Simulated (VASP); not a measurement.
# SrTl (P4mm) in VASP: a series of runs

SrTl is run at these levels: PBEsol; tasks: single point.

Everything below comes from runs of VASP 6.6.1. Logs are shortened: lines on timing, memory, paths and dates and some standing lists are left out, and cuts for length are marked.

**1. The cell of the first run**

Symmetry: P4mm, No. 99, tetragonal system. Conventional cell: a = 4.032 Å, b = 4.032 Å, c = 4.032 Å, α = 90.00°, β = 90.00°, γ = 90.00°. Within 4.2 Å of Sr (site symmetry 4mm) lie 8 Tl at 3.23 to 3.80 Å and 6 Sr at 4.03 Å. Within 4.2 Å of Tl (site symmetry 4mm) lie 8 Sr at 3.23 to 3.80 Å and 6 Tl at 4.03 Å.

**2. Single point, PBEsol**

INCAR

```
SYSTEM = SrTl
ALGO = Fast
EDIFF = 1E-6
ENCUT = 520
GGA = PS
ISIF = 2
ISMEAR = 0
LASPH = .True.
LCHARG = .False.
LREAL = .False.
LWAVE = .False.
NBANDS = 18
NELM = 100
PREC = Accurate
SIGMA = 0.15
```

KPOINTS

```
k-points
0
Gamma
  12 12 12
  0 0 0
```

POSCAR

```
SrTl
1.0
    4.0320000000      0.0000000000      0.0000000000
    0.0000000000      4.0320000000      0.0000000000
    0.0000000000      0.0000000000      4.0320000000
Sr Tl
1 1
Direct
    0.1240079365      0.0000000000      0.0000000000
    0.5000000000      0.5000000000      0.5000000000
```

Potentials or basis: VASP PAW PBE potentials, release 64 (Sr_sv, Tl_d).

Command:

```bash
$ cat potpaw_PBE.64/Sr_sv/POTCAR potpaw_PBE.64/Tl_d/POTCAR > POTCAR
$ mpirun -np 1 vasp_std > vasp.out
```

OUTCAR:

```text
SYSTEM = SrTl
   EDIFF = 1E-6
   ENCUT = 520
   GGA = PS
   ISIF = 2
   ISMEAR = 0
   LASPH = .True.
   LREAL = .False.
   NELM = 100
   PREC = Accurate

 ion  position               nearest neighbor table
   1  0.124  0.000  0.000-   2 3.23   2 3.23   2 3.23   2 3.23   2 3.80   2 3.80   2 3.80   2 3.80

   2  0.500  0.500  0.500-   1 3.23   1 3.23   1 3.23   1 3.23   1 3.80   1 3.80   1 3.80   1 3.80

  LATTYP: Found a simple cubic cell.
 ALAT       =     4.0320000000

  Lattice vectors:

 A1 = (   4.0320000000,   0.0000000000,   0.0000000000)
 A2 = (   0.0000000000,   4.0320000000,   0.0000000000)
 A3 = (   0.0000000000,   0.0000000000,   4.0320000000)

Analysis of symmetry for initial positions (statically):
=====================================================================
 Subroutine PRICEL returns:
 Original cell was already a primitive cell.

 Routine SETGRP: Setting up the symmetry group for a
 simple cubic supercell.

 Subroutine GETGRP returns: Found  8 space group operations
 (whereof  8 operations were pure point group operations)
 out of a pool of 48 trial point group operations.

The static configuration has the point symmetry C_4v.

Analysis of symmetry for dynamics (positions and initial velocities):
=====================================================================
 Subroutine PRICEL returns:
 Original cell was already a primitive cell.

 Routine SETGRP: Setting up the symmetry group for a
 simple cubic supercell.

 Subroutine GETGRP returns: Found  8 space group operations
 (whereof  8 operations were pure point group operations)
 out of a pool of 48 trial point group operations.

The dynamic configuration has the point symmetry C_4v.

 Subroutine INISYM returns: Found  8 space group operations
 (whereof  8 operations are pure point group operations),
 and found     1 'primitive' translations

----------------------------------------------------------------------------------------

                                     Primitive cell

  volume of cell :      65.5483

  direct lattice vectors                    reciprocal lattice vectors
     4.032000000  0.000000000  0.000000000     0.248015873  0.000000000  0.000000000
     0.000000000  4.032000000  0.000000000     0.000000000  0.248015873  0.000000000
     0.000000000  0.000000000  4.032000000     0.000000000  0.000000000  0.248015873

  length of vectors
     4.032000000  4.032000000  4.032000000     0.248015873  0.248015873  0.248015873

  position of ions in fractional coordinates (direct lattice)
     0.124007936  0.000000000  0.000000000
     0.500000000  0.500000000  0.500000000

  ion indices of the primitive-cell ions
   primitive index   ion index
                 1           1
                 2           2

----------------------------------------------------------------------------------------

 KPOINTS: k-points

Automatic generation of k-mesh.
 Grid dimensions read from file:
 generate k-points for:   12   12   12

 Generating k-lattice:

  Cartesian coordinates                     Fractional coordinates (reciprocal lattice)
     0.020667989  0.000000000  0.000000000     0.083333333  0.000000000  0.000000000
     0.000000000  0.020667989  0.000000000     0.000000000  0.083333333  0.000000000
     0.000000000  0.000000000  0.020667989     0.000000000  0.000000000  0.083333333

  Length of vectors
     0.020667989  0.020667989  0.020667989

  Shift w.r.t. Gamma in fractional coordinates (k-lattice)
     0.000000000  0.000000000  0.000000000

 Subroutine IBZKPT returns following result:
 ===========================================

 Found    196 irreducible k-points:

 Following reciprocal coordinates:
            Coordinates               Weight
  0.000000  0.000000  0.000000      1.000000
  0.083333  0.000000  0.000000      2.000000
  0.000000  0.083333  0.000000      4.000000
  0.166667  0.000000  0.000000      2.000000
  0.000000  0.166667  0.000000      4.000000
  0.250000  0.000000  0.000000      2.000000
[... 16 lines left out ...]
  0.000000  0.333333  0.083333      8.000000
  0.083333  0.000000  0.333333      8.000000
 [... further k-points ...]
   k-points           NKPTS =    196   k-points in BZ     NKDIM =    196   number of bands    NBANDS=     18
   number of dos      NEDOS =    301   number of ions     NIONS =      2
   total plane-waves  NPLWV =  27000
   dimension x,y,z NGX =    30 NGY =   30 NGZ =   30
   dimension x,y,z NGXF=    60 NGYF=   60 NGZF=   60
   ions per type =               1   1
   NGX,Y,Z   is equivalent  to a cutoff of  12.37, 12.37, 12.37 a.u.
   NGXF,Y,Z  is equivalent  to a cutoff of  24.74, 24.74, 24.74 a.u.
 SYSTEM =  SrTl
   PREC   = accura    normal or accurate (medium, high low for compatibility)
   ISTART =      0    job   : 0-new  1-cont  2-samecut
   ICHARG =      2    charge: 1-file 2-atom 10-const
   ISPIN  =      1    spin polarized calculation?
   LNONCOLLINEAR =      F non collinear calculations
   LSORBIT =      F    spin-orbit coupling
   LASPH  =      T    aspherical Exc in radial PAW
   ENCUT  =  520.0 eV  38.22 Ry    6.18 a.u.   7.50  7.50  7.50*2*pi/ulx,y,z
   NELM   =    100;   NELMIN=  2; NELMDL= -5     # of ELM steps
   EDIFF  = 0.1E-05   stopping-criterion for ELM
   LREAL  =      F    real-space projection
[... 7 lines left out ...]
   TEBEG  =    0.0;   TEEND  =   0.0 temperature during run
   PSTRESS=    0.0 pullay stress
   NELECT =      23.0000    total number of electrons
   NUPDOWN=      -1.0000    fix difference up-down
   EMIN   =  10.00;   EMAX   =-10.00  energy-range for DOS
   EFERMI =   0.00;   METHOD = LEGACY
   ISMEAR =     0;   SIGMA  =   0.15  broadening in eV -4-tet -1-fermi 0-gaus
   EFERMI_NEDOS =   21; number of points for ismear=-14 and -15
   IALGO  =     68    algorithm
   IMIX   =      4    mixing-type and parameters
     AMIX     =   0.40;   BMIX     =  1.00
     AMIX_MAG =   1.60;   BMIX_MAG =  1.00
  volume/ion in A,a.u.               =      32.77       221.17
  Fermi-wavevector in a.u.,A,eV,Ry     =   1.154685  2.182039 18.140618  1.333298
  Thomas-Fermi vector in A             =   2.291320
   LORBIT       =      0    0 simple, 1 ext, 2 COOP (PROOUT), +10 PAW based schemes
   GGA     = PS    functional components
   LHFCALC =     F    Hartree Fock is set to
   AEXX    =    0.0000 exact exchange contribution
   IVDW    =     0    specifies the selected vdW correction
   LEPSILON=     F    determine dielectric tensor
   LRPA    =     F    only Hartree local field effects (RPA)
 non-spin polarized calculation
 RMM-DIIS sequential band-by-band and
 Gauss-broadening in eV      SIGMA  =   0.15
  energy-cutoff  :      520.00
  volume of cell :       65.55
 maximum number of plane-waves:      1791
 NGX is ok and might be reduce to    30
   NGX = 15   NGY = 15   NGZ = 15

 number of electron      23.0000008 magnetization

 Free energy of the ion-electron system (eV)
  ---------------------------------------------------
  ext. energy  EPLUGINS =         0.00000000
  ---------------------------------------------------
  free energy    TOTEN  =        -5.17900858 eV

  energy without entropy =       -5.16020593  energy(sigma->0) =       -5.16960726

 E-fermi :   4.2787     XC(G=0):  -9.4275

 val. band max:        4.2734574524   @ k =   0.3333   0.5000   0.4167
 cond. band min:       4.2823170918   @ k =   0.1667   0.5000   0.2500
 fundamental gap:      0.0088596395
 Fermi energy:         4.2786764974

 k-point     1 :       0.0000    0.0000    0.0000
  band No.  band energies     occupation
      1     -31.3609      2.00000
      2     -13.3603      2.00000
      3     -13.3603      2.00000
      4     -13.3482      2.00000
      5      -7.2576      2.00000
      6      -7.2135      2.00000
[... 10 lines left out ...]
     17       9.3403      0.00000
     18       9.4404      0.00000

 k-point     2 :       0.0833    0.0000    0.0000
  band No.  band energies     occupation
      1     -31.3601      2.00000
      2     -13.3640      2.00000
      3     -13.3593      2.00000
      4     -13.3593      2.00000
      5      -7.2565      2.00000
      6      -7.2037      2.00000
[... 10 lines left out ...]
     17       9.5762      0.00000
     18       9.5780      0.00000

 k-point     3 :       0.0000    0.0833    0.0000
  band No.  band energies     occupation
      1     -31.3601      2.00000
      2     -13.3778      2.00000
      3     -13.3596      2.00000
      4     -13.3463      2.00000
      5      -7.2490      2.00000
      6      -7.2110      2.00000
[... 10 lines left out ...]
     17       9.2540      0.00000
     18       9.7435      0.00000

 k-point     4 :       0.1667    0.0000    0.0000
  band No.  band energies     occupation
      1     -31.3580      2.00000
      2     -13.4066      2.00000
      3     -13.3567      2.00000
      4     -13.3567      2.00000
      5      -7.2535      2.00000
      6      -7.1769      2.00000
[... 10 lines left out ...]
     17       9.9307      0.00000
     18       9.9328      0.00000

 k-point     5 :       0.0000    0.1667    0.0000
  band No.  band energies     occupation
      1     -31.3579      2.00000
      2     -13.4242      2.00000
      3     -13.3576      2.00000
      4     -13.3421      2.00000
      5      -7.2330      2.00000
      6      -7.1968      2.00000
[... 10 lines left out ...]
     17       9.8804      0.00000
     18      10.2649      0.00000

 k-point     6 :       0.2500    0.0000    0.0000
  band No.  band energies     occupation
      1     -31.3552      2.00000
      2     -13.4640      2.00000
      3     -13.3531      2.00000
      4     -13.3531      2.00000
      5      -7.2495      2.00000
      6      -7.1499      2.00000
[... 10 lines left out ...]
     17      10.4219      0.00000
     18      10.4234      0.00000

 k-point     7 :       0.0000    0.2500    0.0000
  band No.  band energies     occupation
      1     -31.3549      2.00000
      2     -13.4863      2.00000
      3     -13.3549      2.00000
      4     -13.3365      2.00000
      5      -7.2257      2.00000
      6      -7.1629      2.00000
[... 10 lines left out ...]
     17      10.3735      0.00000
     18      10.8734      0.00000

 k-point     8 :       0.3333    0.0000    0.0000
  band No.  band energies     occupation
      1     -31.3524      2.00000
      2     -13.5203      2.00000
      3     -13.3496      2.00000
      4     -13.3496      2.00000
      5      -7.2454      2.00000
      6      -7.1478      2.00000
[... 10 lines left out ...]
     17      10.9875      0.00000
     18      10.9895      0.00000
[... 229 lines left out ...]
     17       9.8727      0.00000
     18      10.7168      0.00000

 k-point    20 :       0.0000    0.2500    0.0833
  band No.  band energies     occupation
      1     -31.3541      2.00000
      2     -13.4843      2.00000
      3     -13.3704      2.00000
      4     -13.3350      2.00000
      5      -7.2166      2.00000
      6      -7.1616      2.00000
[... 10 lines left out ...]
     17       9.9993      0.00000
     18      10.6974      0.00000

 k-point    21 :       0.0833    0.0000    0.2500
  band No.  band energies     occupation
      1     -31.3542      2.00000
      2     -13.4844      2.00000
      3     -13.3536      2.00000
      4     -13.3509      2.00000
      5      -7.2206      2.00000
      6      -7.1578      2.00000
[... 10 lines left out ...]
     17       9.8256      0.00000
     18      11.0818      0.00000

 k-point    22 :       0.3333    0.0833    0.0000
  band No.  band energies     occupation
      1     -31.3516      2.00000
      2     -13.5175      2.00000
      3     -13.3647      2.00000
      4     -13.3483      2.00000
      5      -7.2374      2.00000
      6      -7.1521      2.00000
[... 10 lines left out ...]
     17      10.3463      0.00000
     18      11.2105      0.00000

 k-point    23 :       0.0000    0.3333    0.0833
  band No.  band energies     occupation
      1     -31.3512      2.00000
      2     -13.5443      2.00000
      3     -13.3670      2.00000
      4     -13.3296      2.00000
      5      -7.2146      2.00000
      6      -7.1601      2.00000
[... 10 lines left out ...]
     17      10.3660      0.00000
     18      10.8601      0.00000

 k-point    24 :       0.0833    0.0000    0.3333
  band No.  band energies     occupation
      1     -31.3512      2.00000
      2     -13.5445      2.00000
      3     -13.3507      2.00000
      4     -13.3449      2.00000
      5      -7.2169      2.00000
      6      -7.1571      2.00000
[... 10 lines left out ...]
     17      10.1791      0.00000
     18      11.1989      0.00000

 [... further k-points ...]

------------------------ aborting loop because EDIFF is reached ----------------------------------------

  FORCE on cell =-STRESS in cart. coord.  units (eV):
  Direction    XX          YY          ZZ          XY          YZ          ZX
  --------------------------------------------------------------------------------------
  -------------------------------------------------------------------------------------
  Total        0.1250750      0.8248306      0.8248306      0.0000000      0.0000000      0.0000000
  in kB        3.0571697     20.1610783     20.1610783      0.0000000      0.0000000      0.0000000
  external PRESSURE =      14.4597754 kB  Pullay stress =       0.0000000 kB

 VOLUME and BASIS-vectors are now :
 -----------------------------------------------------------------------------
  energy-cutoff  :      520.00
  volume of cell :       65.55
      direct lattice vectors                 reciprocal lattice vectors
     4.032000000  0.000000000  0.000000000     0.248015873  0.000000000  0.000000000
     0.000000000  4.032000000  0.000000000     0.000000000  0.248015873  0.000000000
     0.000000000  0.000000000  4.032000000     0.000000000  0.000000000  0.248015873

 POSITION                                       TOTAL-FORCE (eV/Angst)
 -----------------------------------------------------------------------------------
      0.50000      0.00000      0.00000        -0.930207     -0.000000      0.000000
      2.01600      2.01600      2.01600         0.930207      0.000000     -0.000000
 -----------------------------------------------------------------------------------
    total drift:                                0.002665      0.000000      0.000000

  FREE ENERGIE OF THE ION-ELECTRON SYSTEM (eV)
  ---------------------------------------------------
  free  energy   TOTEN  =        -5.1790085838 eV

  energy  without entropy=       -5.1602059329  energy(sigma->0) =       -5.16960726
```

Run time: 2.6 min. Hardware: 1 thread of Oxide Virtual Turin-like, shared host; peak memory 0.32 GiB.

What came out:

| Quantity | Value |
| --- | --- |
| Free energy | -5.1790 eV |
| Pressure | 1.4 GPa |
| Largest force | 0.930 eV/Å |
| Band gap on the k mesh | zero (an odd number of electrons rules out a gap without spin polarisation) |

Forces in eV/Å, atoms in the order of the input:
```
Sr  -0.930  0.000  0.000
Tl   0.930  0.000  0.000
```

Caveat: the cell differs from its parent crystal (all Sr atoms moved -0.500 Å, as atom 1 towards its neighbour atom 1 (Sr) at 4.032 Å); the PAW data sets were made with another functional, which shifts forces and pressure a little; spin-orbit coupling is left out, which moves the levels of the heavy elements.

(Continued in part 2 of 3.)

The gap in the log of VASP goes by the Fermi energy; the results here count the filled bands.